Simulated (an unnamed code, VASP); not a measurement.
# HfO2: VASP beside the unnamed code, part 2 of 2

Aim: how closely do two programs agree when they are given the same cell, functional and k mesh? The structure shown is the end of the unnamed-code relaxation below.

VASP 6.6.1 and the unnamed code.

So far: Starting point; the unnamed code: relaxation, PBEsol; VASP: single point, PBEsol, pair 1; Differences.

## (6) VASP: single point, PBEsol, pair 2

Level of this step: PBEsol; plane waves and PAW (O, Hf_pv) (VASP).

The same cell, functional and mesh now go to VASP, with its own data sets.

Input file INCAR:

```
SYSTEM = HfO2
PREC = Accurate
ENCUT = 600
EDIFF = 1E-06
NELM = 120
ISMEAR = 0
SIGMA = 0.01
LREAL = .FALSE.
ALGO = Normal
GGA = PS
NBANDS = 17
LASPH = .TRUE.
LORBIT = 11
LWAVE = .FALSE.
LCHARG = .FALSE.
ISIF = 2
GGA_COMPAT = .FALSE.
EFERMI = MIDGAP
KPAR = 2
```

Input file POSCAR:

```
HfO2
1.0
    0.0000000000      2.4213642751      2.5656703788
    2.4213642751      0.0000000000      2.5656703788
    2.4213642751      2.4213642751      0.0000000000
O Hf
2 1
Direct
    0.2500000000      0.2500000000      0.2500000000
    0.7500000000      0.7500000000      0.7500000000
    0.0000000000      0.0000000000      0.0000000000
```

Input file KPOINTS:

```
Automatic mesh
0
Gamma
8 8 8
0 0 0
```

Potentials, in the order of the species: O and Hf_pv (PBE family, release 64).

Launch:

```
$ mpirun -np 2 vasp_std
```

Numbers of over 12 decimals in the logs are rounded to 6 here.

Log:

```text
[banner, memory and clock lines left out]
running    2 mpi-ranks, on    1 nodes
[...]
[... a notice as in an earlier step ...]

 LDA part: xc-table for (Slater+PW92), standard interpolation
 POSCAR, INCAR and KPOINTS ok, starting setup
[...]
entering main loop
       N       E                     dE             d eps       ncg     rms          rms(c)
DAV:   1     0.100785356604E+03    0.10079E+03   -0.13904E+04  2006   0.145E+03
DAV:   2    -0.326116423515E+02   -0.13340E+03   -0.12915E+03  2636   0.320E+02
DAV:   3    -0.366253813092E+02   -0.40137E+01   -0.40025E+01  2278   0.498E+01
DAV:   4    -0.366477028239E+02   -0.22322E-01   -0.22317E-01  2613   0.406E+00
[...]
DAV:  11    -0.314607244212E+02   -0.30379E-06   -0.13578E-04  2455   0.101E-01    0.128E-01
DAV:  12    -0.314607273989E+02   -0.29778E-05   -0.17393E-05  2152   0.314E-02    0.301E-02
DAV:  13    -0.314607277745E+02   -0.37559E-06   -0.61457E-07  1748   0.700E-03
   1 F= -.31460728E+02 E0= -.31460728E+02  d E =0.000000E+00
```

OUTCAR, selected parts (step 6):

```text
  Total        4.7199608      4.7199608     -0.9518335      0.0000000      0.0000000      0.0000000
  in kB      251.3609780    251.3609780    -50.6897877      0.0000000      0.0000000      0.0000000
  external PRESSURE =     150.6773894 kB  Pullay stress =       0.0000000 kB

 POSITION                                       TOTAL-FORCE (eV/Angst)
 -----------------------------------------------------------------------------------
      1.21068      1.21068      1.28284        -0.000000     -0.000000     -0.000000
      3.63205      3.63205      3.84851         0.000000      0.000000      0.000000
      0.00000      0.00000      0.00000         0.000000     -0.000000     -0.000000
 -----------------------------------------------------------------------------------
    total drift:                                0.000000      0.000000      0.000000

  FREE ENERGIE OF THE ION-ELECTRON SYSTEM (eV)
  ---------------------------------------------------
  free  energy   TOTEN  =       -31.4607277745 eV

  energy  without entropy=      -31.4607277745  energy(sigma->0) =      -31.46072777

[... 1 part as in an earlier step ...]

[... 2 further parts left out ...]
[key lines of the parts left out:]
E-fermi :   6.6875
```

The run ends at a pressure of 15.07 GPa.

## (7) Side by side

What differs besides the data sets and the points named for the pairs above, as far as they apply: the data sets hold 38 valence electrons in the unnamed code (on its PAW soft_1 files) and 22 in VASP. Total energies have different zeros and are not compared.

Compared:

```csv
quantity,unnamed code,VASP,difference
pressure (GPa),19.70,15.07,+4.63
gap on the k mesh (eV),3.136,3.162,-0.026
```

A gap on the mesh is an upper bound, since the band edges may lie between its points; neither run holds spin-orbit coupling, which can move the band edges of a compound of Hf.

## (8) the unnamed code: relaxation, PBEsol

This run makes the geometry at which the two programs are then compared. The cell compared in this pair holds 31.07 Å³, against 30.09 Å³ for the pair before.

The structure compared here is the end of the unnamed-code relaxation.

Input file input.yaml:

```yaml
crystal:
  lattice:
    - [0.0, 2.4718093641, 2.5321294692]
    - [2.4718093641, 0.0, 2.5321294692]
    - [2.4718093641, 2.4718093641, 0.0]
  atoms:
    - { symbol: O, position: [0.25, 0.25, 0.25] }
    - { symbol: O, position: [0.75, 0.75, 0.75] }
    - { symbol: Hf, position: [0.0, 0.0, 0.0] }
  conventional_axes: [[-1, 1, 1], [1, -1, 1], [1, 1, -1]]
kpoints:
  mp_grid: { grid: [8, 8, 8] }
hamiltonian:
  xc: pbesol
  pseudopotentials: { kind: paw, paw: { folder: soft_1 }, xc_functional: pbe }
scf:
  occupations: { method: fixed }
output:
  forces: true
  stress: true
  eigenvalues: true
relax:
  adjacent_minimum: "off"
  f_tol: 0.001
  max_steps: 60
  cell: { stress_tol: 0.01, fix: [a, b, gamma] }
```

Launch:

```
$ dft run input.yaml --threads 4 --pin off --max-ram 10240MiB --backend cpu --events-out ev --progress --plain --runs-dir out
```

Log:

```text
[...]
Crystal: 3 atoms, lattice volume = 30.942 Å³
Basis set: ecut = 420 eV, 609 PW (Γ), exchange–correlation on 48×48×48 points (8 copies of the dense FFT grid, shifted against one another)
Bands: 23, of which v1, the nominal top of the filled ones, is band 19 counted from 1 (18 counted from 0)
Symmetry: 16 space group operations
[...]
k-points: 59 of 512
[...]
--- Relaxed structure (4 steps of the walk, 4 accepted, 2 SCFs on fresh bases) ---
[...]
cell:  # Å, volume = 31.0704 Å³
    - [0, 2.4718093641, 2.542648]
    - [2.4718093641, 0, 2.542648]
    - [2.4718093641, 2.4718093641, 0]
  atoms:
    - { symbol: O, position: [0.250000, 0.250000, 0.25] }
    - { symbol: O, position: [0.750000, 0.750000, 0.750000] }
    - { symbol: Hf, position: [0, 0, 0] }
[key lines of the parts left out:]
SCF converged after 6 iterations
Free energy (F): -16725.797076 eV
Fermi energy:    15.723391 eV
P = ⅓ Tr σ = 9.1985 GPa (91.985 kbar)
```

Wall time 2.8 s (4 threads of Intel Xeon Platinum 8559C (Emerald Rapids), shared host); peak memory 0.41 GiB.

## (9) VASP: single point, PBEsol, pair 3

The same cell, functional and mesh now go to VASP, with its own data sets.

INCAR is that of step 6.

Input file POSCAR:

```
HfO2
1.0
    0.0000000000      2.4718093641      2.5426482947
    2.4718093641      0.0000000000      2.5426482947
    2.4718093641      2.4718093641      0.0000000000
O Hf
2 1
Direct
    0.2500000000      0.2500000000      0.2500000000
    0.7500000000      0.7500000000      0.7500000000
    0.0000000000      0.0000000000      0.0000000000
```

KPOINTS is that of step 6.

Launch:

```
$ mpirun -np 2 vasp_std
```

Log:

```text
[... set-up lines as in an earlier step ...]
 entering main loop
       N       E                     dE             d eps       ncg     rms          rms(c)
DAV:   1     0.995201658972E+02    0.99520E+02   -0.13870E+04  2006   0.144E+03
DAV:   2    -0.328468355572E+02   -0.13237E+03   -0.12894E+03  2664   0.317E+02
DAV:   3    -0.367788243108E+02   -0.39320E+01   -0.39229E+01  2318   0.494E+01
DAV:   4    -0.368005602032E+02   -0.21736E-01   -0.21731E-01  2590   0.400E+00
[...]
DAV:  11    -0.316067429548E+02    0.35534E-05   -0.14489E-04  2439   0.104E-01    0.140E-01
DAV:  12    -0.316067462898E+02   -0.33351E-05   -0.20855E-05  2195   0.340E-02    0.316E-02
DAV:  13    -0.316067467008E+02   -0.41098E-06   -0.67951E-07  1657   0.732E-03
   1 F= -.31606747E+02 E0= -.31606747E+02  d E =0.000000E+00
```

OUTCAR, selected parts (step 9):

```text
  Total        1.8528632      1.8528632     -0.8792295      0.0000000     -0.0000000      0.0000000
  in kB       95.5449429     95.5449429    -45.3384416      0.0000000     -0.0000000      0.0000000
  external PRESSURE =      48.5838148 kB  Pullay stress =       0.0000000 kB

 POSITION                                       TOTAL-FORCE (eV/Angst)
 -----------------------------------------------------------------------------------
      1.23590      1.23590      1.27132         0.000000      0.000000      0.000000
      3.70771      3.70771      3.81397        -0.000000     -0.000000     -0.000000
      0.00000      0.00000      0.00000        -0.000000     -0.000000      0.000000
 -----------------------------------------------------------------------------------
    total drift:                                0.000000      0.000000      0.000000

  FREE ENERGIE OF THE ION-ELECTRON SYSTEM (eV)
  ---------------------------------------------------
  free  energy   TOTEN  =       -31.6067467008 eV

  energy  without entropy=      -31.6067467008  energy(sigma->0) =      -31.60674670

[... 1 part as in an earlier step ...]

[... 2 further parts left out ...]
[key lines of the parts left out:]
E-fermi :   6.4417
```

The run ends at a pressure of 4.86 GPa.

## (10) Differences

What differs besides the data sets and the points named for the pairs above, as far as they apply: the data sets hold 38 valence electrons in the unnamed code (on its PAW soft_1 files) and 22 in VASP. Total energies have different zeros and are not compared.

The two programs side by side:

| quantity | unnamed code | VASP | difference |
| --- | --- | --- | --- |
| pressure (GPa) | 9.20 | 4.86 | +4.34 |
| gap on the k mesh (eV) | 3.542 | 3.559 | -0.018 |

A gap on the mesh is an upper bound, since the band edges may lie between its points; neither run holds spin-orbit coupling, which can move the band edges of a compound of Hf.

## (11) Summary of results

```yaml
difference_in_pressure_single_point_pbesol_pair_1: 4.5 GPa
difference_in_pressure_single_point_pbesol_pair_2: 4.6 GPa
difference_in_pressure_single_point_pbesol_pair_3: 4.3 GPa
```

The difference in pressure is 4.6 GPa (single point, PBEsol, pair 2), beyond the 1 GPa picked in this series as the mark of a large difference. The data sets hold unlike numbers of valence electrons (38 in the unnamed code and 22 in VASP), so part of the differences may come from the potentials. What causes the difference of the single point, PBEsol, pair 1 pair stays open here. What causes the difference of the single point, PBEsol, pair 2 pair stays open here. What causes the difference of the single point, PBEsol, pair 3 pair stays open here. 6 further pairs of this series are not shown here. How closely two codes agree says nothing of how well the functional describes the real material.

[Lines on the potential files, build, host, timing and source positions are cut from VASP's logs without a mark.]

[Logs are printed without paths, hosts, clocks, repeated set-up lines and the standing remarks that a program may print on its own settings, such as how far it seeks lower states.]

[Hosts, paths, dates, database ids (printed as entryN), source tags and the programs' standing remarks are cut or masked in the printed files.]

[VASP runs that did not converge can be left out without a line of their own.]
